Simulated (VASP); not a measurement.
# ZrOs (Pm-3m) in VASP: notebook, part 2 of 3

VASP 6.6.1. The steps go on from the part before.

### Step 4. Single point, r2SCAN

This run uses another cell than the first one, of 18.21 Å³/atom.

The input, POSCAR:

```
ZrOs
1.0
    3.3147111400      0.0000000000      0.0000000000
    0.0000000000      3.3147111400      0.0000000000
    0.0000000000      0.0000000000      3.3147111400
Zr Os
1 1
Direct
    0.5000000000      0.5000000000      0.5000000000
    0.0000000000      0.0000000000      0.0000000000
```

The input, INCAR.step1:

```
SYSTEM = ZrOs
PREC = Accurate
ENCUT = 520
ISMEAR = -1
SIGMA = 0.1
LREAL = .FALSE.
LASPH = .TRUE.
NELM = 60
NBANDS = 17
GGA = PE
ALGO = Normal
EDIFF = 1E-4
LWAVE = .TRUE.
LCHARG = .FALSE.
```

The input, INCAR.step2:

```
SYSTEM = ZrOs
PREC = Accurate
ENCUT = 520
EDIFF = 1E-7
ISMEAR = -1
SIGMA = 0.1
LREAL = .FALSE.
LASPH = .TRUE.
NELM = 60
ALGO = Normal
ISIF = 2
LWAVE = .FALSE.
LCHARG = .FALSE.
METAGGA = R2SCAN
LMIXTAU = .TRUE.
NBANDS = 17
ISTART = 1
```

The input, KPOINTS:

```
regular mesh
0
G
  10 10 10
  0 0 0
```

On the command line:

```bash
$ cat potpaw_PBE.64/Zr_sv/POTCAR potpaw_PBE.64/Os/POTCAR > POTCAR
$ cp INCAR.step1 INCAR
$ mpirun -np 1 vasp_std > vasp.out
$ cp INCAR.step2 INCAR
$ mpirun -np 1 vasp_std > vasp.out
```

It took 2.1 min on 1 thread of AMD EPYC 7R13, shared host; peak memory 0.19 GiB.

The run converged. Its results:

```yaml
Free_energy: -77.0592 eV
Pressure: -8.0 GPa
Band_gap_on_the_k_mesh: zero (bands 10 and 11 overlap by 1.50 eV)
```

Levels at points of the mesh, in eV from the Fermi level:
```tsv
k point	band 8	band 9	band 10	band 11	band 12	band 13
(0.00, 0.00, 0.00)	-1.71	-1.71	-1.71	2.24	2.24	5.06
(0.50, 0.00, 0.00)	-1.88	-1.88	-0.93	-0.89	1.00	1.01
(0.50, 0.50, 0.00)	-3.38	0.55	0.61	0.90	0.90	2.79
(0.50, 0.50, 0.50)	-2.20	-2.20	-2.20	0.65	0.65	3.79
```

Caveat: the cell stands under tension; the PAW data sets were made with another functional, which shifts forces and pressure a little; spin-orbit coupling is left out, which moves the levels of the heavy elements.

### Step 5. Single point, r2SCAN

This run uses another cell than the first one, of 18.56 Å³/atom.

The input, POSCAR:

```
ZrOs
1.0
    3.3358245200      0.0000000000      0.0000000000
    0.0000000000      3.3358245200      0.0000000000
    0.0000000000      0.0000000000      3.3358245200
Zr Os
1 1
Direct
    0.5000000000      0.5000000000      0.5000000000
    0.0000000000      0.0000000000      0.0000000000
```

The input, INCAR.step1:

```
SYSTEM = ZrOs
PREC     = Accurate       ! precision mode
ENCUT    = 520            ! plane-wave cutoff, eV
ISMEAR   = -1             ! smearing method
SIGMA    = 0.1            ! smearing width, eV
LREAL    = .False.        ! projectors in reciprocal space
LASPH    = .True.         ! aspherical terms in the spheres
NELM     = 100            ! most SCF steps
NBANDS   = 17             ! bands
GGA      = PE             ! functional
ALGO     = Normal         ! electronic algorithm
EDIFF    = 1E-4           ! SCF threshold, eV
LWAVE    = .True.         ! write WAVECAR
LCHARG   = .False.        ! write CHGCAR
```

The input, INCAR.step2:

```
SYSTEM = ZrOs
PREC     = Accurate       ! precision mode
ENCUT    = 520            ! plane-wave cutoff, eV
EDIFF    = 1E-6           ! SCF threshold, eV
ISMEAR   = -1             ! smearing method
SIGMA    = 0.1            ! smearing width, eV
LREAL    = .False.        ! projectors in reciprocal space
LASPH    = .True.         ! aspherical terms in the spheres
NELM     = 100            ! most SCF steps
ALGO     = Normal         ! electronic algorithm
ISIF     = 2              ! what is computed and relaxed
LWAVE    = .False.        ! write WAVECAR
LCHARG   = .True.         ! write CHGCAR
METAGGA  = R2SCAN         ! meta-GGA
LMIXTAU  = .True.       
LELF     = .True.         ! ELF
LVHAR    = .True.       
NBANDS   = 17             ! bands
ISTART   = 1
```

The input, KPOINTS:

```
regular mesh
0
Gamma
  10 10 10
  0 0 0
```

Potentials or basis: VASP PAW PBE potentials, release 64 (Zr_sv, Os).

On the command line:

```bash
$ cat potpaw_PBE.64/Zr_sv/POTCAR potpaw_PBE.64/Os/POTCAR > POTCAR
$ cp INCAR.step1 INCAR
$ mpirun -np 1 vasp_std > vasp.out
$ cp INCAR.step2 INCAR
$ mpirun -np 1 vasp_std > vasp.out
```

OUTCAR:

```text
SYSTEM = ZrOs
   PREC = Accurate
   ENCUT = 520
   EDIFF = 1E-6
   ISMEAR = -1
   LREAL = .False.
   LASPH = .True.
   NELM = 100
   ISIF = 2
   METAGGA = R2SCAN
   ISTART = 1

 ion  position               nearest neighbor table
   1  0.500  0.500  0.500-   2 2.89   2 2.89   2 2.89   2 2.89   2 2.89   2 2.89   2 2.89   2 2.89

   2  0.000  0.000  0.000-   1 2.89   1 2.89   1 2.89   1 2.89   1 2.89   1 2.89   1 2.89   1 2.89

  LATTYP: Found a simple cubic cell.
 ALAT       =     3.3358245200

  Lattice vectors:

 A1 = (   3.3358245200,   0.0000000000,   0.0000000000)
 A2 = (   0.0000000000,   3.3358245200,   0.0000000000)
 A3 = (   0.0000000000,   0.0000000000,   3.3358245200)

Analysis of symmetry for initial positions (statically):
=====================================================================
 Subroutine PRICEL returns:
 Original cell was already a primitive cell.

 Routine SETGRP: Setting up the symmetry group for a
 simple cubic supercell.

 Subroutine GETGRP returns: Found 48 space group operations
 (whereof 48 operations were pure point group operations)
 out of a pool of 48 trial point group operations.

[... 160 lines left out ...]
  energy without entropy =      -77.00517960  energy(sigma->0) =      -77.01103915

 E-fermi :   9.0282     XC(G=0): -13.3261

 val. band max:        8.9547857201   @ k =   0.4000   0.1000   0.0000
 cond. band min:       9.0288105682   @ k =   0.5000   0.1000   0.1000
 fundamental gap:      0.0740248481
 Fermi energy:         9.0281637272

 k-point     1 :       0.0000    0.0000    0.0000
  band No.  band energies     occupation
      1     -41.7321      2.00000
      2     -18.8844      2.00000
      3     -18.8844      2.00000
      4     -18.8844      2.00000
      5       0.8263      2.00000
      6       4.0769      2.00000
[... 457 lines left out ...]
      4     -18.9049      2.00000
      5       2.8057      2.00000
      6       5.0962      2.00000
[... 9 lines left out ...]
     16      15.1577      0.00000
     17      20.3793      0.00000

 [... further k-points ...]

------------------------ aborting loop because EDIFF is reached ----------------------------------------

  FORCE on cell =-STRESS in cart. coord.  units (eV):
  Direction    XX          YY          ZZ          XY          YZ          ZX
  --------------------------------------------------------------------------------------
  -------------------------------------------------------------------------------------
  Total       -2.6389435     -2.6389435     -2.6389435     -0.0000000      0.0000000      0.0000000
  in kB     -113.9019313   -113.9019313   -113.9019313     -0.0000000      0.0000000      0.0000000
  external PRESSURE =    -113.9019313 kB  Pullay stress =       0.0000000 kB

 VOLUME and BASIS-vectors are now :
 -----------------------------------------------------------------------------
  energy-cutoff  :      520.00
  volume of cell :       37.12
      direct lattice vectors                 reciprocal lattice vectors
     3.335824520  0.000000000  0.000000000     0.299775961  0.000000000  0.000000000
     0.000000000  3.335824520  0.000000000     0.000000000  0.299775961  0.000000000
     0.000000000  0.000000000  3.335824520     0.000000000  0.000000000  0.299775961

 POSITION                                       TOTAL-FORCE (eV/Angst)
 -----------------------------------------------------------------------------------
      1.66791      1.66791      1.66791         0.000000      0.000000      0.000000
      0.00000      0.00000      0.00000         0.000000      0.000000      0.000000
 -----------------------------------------------------------------------------------
    total drift:                                0.000000      0.000000      0.000000

  FREE ENERGIE OF THE ION-ELECTRON SYSTEM (eV)
  ---------------------------------------------------
  free  energy   TOTEN  =       -77.0168986947 eV

  energy  without entropy=      -77.0051795977  energy(sigma->0) =      -77.01103915
```

Wall time 2 min (1 thread of AMD EPYC 7R13, shared host); peak memory 0.19 GiB.

What came out:

| Quantity | Value |
| --- | --- |
| Free energy | -77.0169 eV |
| Pressure | -11.4 GPa |
| Band gap on the k mesh | zero (bands 10 and 11 overlap by 1.45 eV) |

Levels at points of the mesh, in eV from the Fermi level:
```
           k point  band 7  band 8  band 9  band 10  band 11  band 12  band 13  band 14
(0.00, 0.00, 0.00)   -4.95   -1.68   -1.68    -1.68     2.20     2.20     4.94     4.94
(0.50, 0.00, 0.00)   -3.31   -1.86   -1.86    -0.88    -0.88     0.95     1.00     1.00
(0.50, 0.50, 0.00)   -3.31   -3.31    0.53     0.57     0.84     0.84     2.73     4.93
(0.50, 0.50, 0.50)   -3.11   -2.15   -2.15    -2.15     0.62     0.62     3.67     5.09
```

Caveat: the cell stands under tension; the PAW data sets were made with another functional, which shifts forces and pressure a little; spin-orbit coupling is left out, which moves the levels of the heavy elements.

### Step 6. Relaxation of cell and atoms, r2SCAN

This run uses another cell than the first one, of 17.37 Å³/atom.

The input, POSCAR:

```
ZrOs
1.0
    3.2630000000      0.0000000000      0.0000000000
    0.0000000000      3.2630000000      0.0000000000
    0.0000000000      0.0000000000      3.2630000000
Zr Os
1 1
Direct
    0.5000000000      0.5000000000      0.5000000000
    0.0000000000      0.0000000000      0.0000000000
```

The input, INCAR.step1:

```
SYSTEM = ZrOs
PREC = Accurate
ENCUT = 600
ISMEAR = -1
SIGMA = 0.1
LREAL = .False.
LASPH = .True.
NELM = 80
GGA = PE
ALGO = Normal
EDIFF = 1E-4
LWAVE = .True.
LCHARG = .False.
```

The input, INCAR.step2:

```
SYSTEM = ZrOs
PREC = Accurate
ENCUT = 600
EDIFF = 1E-6
ISMEAR = -1
SIGMA = 0.1
LREAL = .False.
LASPH = .True.
NELM = 80
ALGO = Normal
ISIF = 3
LWAVE = .False.
LCHARG = .False.
METAGGA = R2SCAN
LMIXTAU = .True.
IBRION = 2
NSW = 80
EDIFFG = -0.01
ISTART = 1
```

The input, KPOINTS:

```
Automatic mesh
0
Gamma
  10 10 10
  0 0 0
```

Potentials or basis: VASP PAW PBE potentials, release 64 (Zr_sv, Os).

On the command line:

```bash
$ cat potpaw_PBE.64/Zr_sv/POTCAR potpaw_PBE.64/Os/POTCAR > POTCAR
$ cp INCAR.step1 INCAR
$ mpirun -np 1 vasp_std > vasp.out
$ cp INCAR.step2 INCAR
$ mpirun -np 1 vasp_std > vasp.out
```

Run time: 4.2 min. Hardware: 1 thread of AMD EPYC 7R13, shared host; peak memory 0.2 GiB.

The run converged. Its results:

```
Free energy                           : -77.0927 eV
Relaxed volume                        : 17.51 Å³/atom
Relaxed cell                          : a = 3.272 Å, b = 3.272 Å, c = 3.272 Å, α = 90.00°, β = 90.00°, γ = 90.00°
Space group after relaxing (to 0.1 Å) : Pm-3m (No. 221)
Energy gained by relaxing             : 0.8 meV/atom
Ionic steps                           : 3
Pressure after relaxing               : 0.0 GPa
Band gap on the k mesh                : zero (bands 10 and 11 overlap by 1.58 eV)
```

The path:
```
step  energy change (eV)  largest force (eV/Å)  pressure (GPa)  volume (Å³)
   1              0.0000                0.0000            1.85        34.74
   2              0.0086                0.0000           -4.39        35.76
   3             -0.0016                0.0000           -0.01        35.03
```

Final structure:
```yaml
crystal:
  lattice:
    - [3.27197, 0.00000, 0.00000]
    - [0.00000, 3.27197, 0.00000]
    - [0.00000, 0.00000, 3.27197]
  atoms:
    - { symbol: Zr, position: [0.50000, 0.50000, 0.50000] }
    - { symbol: Os, position: [0.00000, 0.00000, 0.00000] }
```

Levels at points of the mesh, in eV from the Fermi level:
```
           k point  band 8  band 9  band 10  band 11  band 12  band 13
(0.00, 0.00, 0.00)   -1.77   -1.77    -1.77     2.34     2.34     5.32
(0.50, 0.00, 0.00)   -1.93   -1.93    -1.04    -0.90     1.03     1.03
(0.50, 0.50, 0.00)   -3.54    0.61     0.68     1.04     1.04     2.92
(0.50, 0.50, 0.50)   -2.30   -2.30    -2.30     0.72     0.72     4.06
```

Caveat: the PAW data sets were made with another functional, which shifts forces and pressure a little; spin-orbit coupling is left out, which moves the levels of the heavy elements.

(Part 2 of 3 ends here.)

The gap in the log of VASP goes by the Fermi energy; the results here count the filled bands.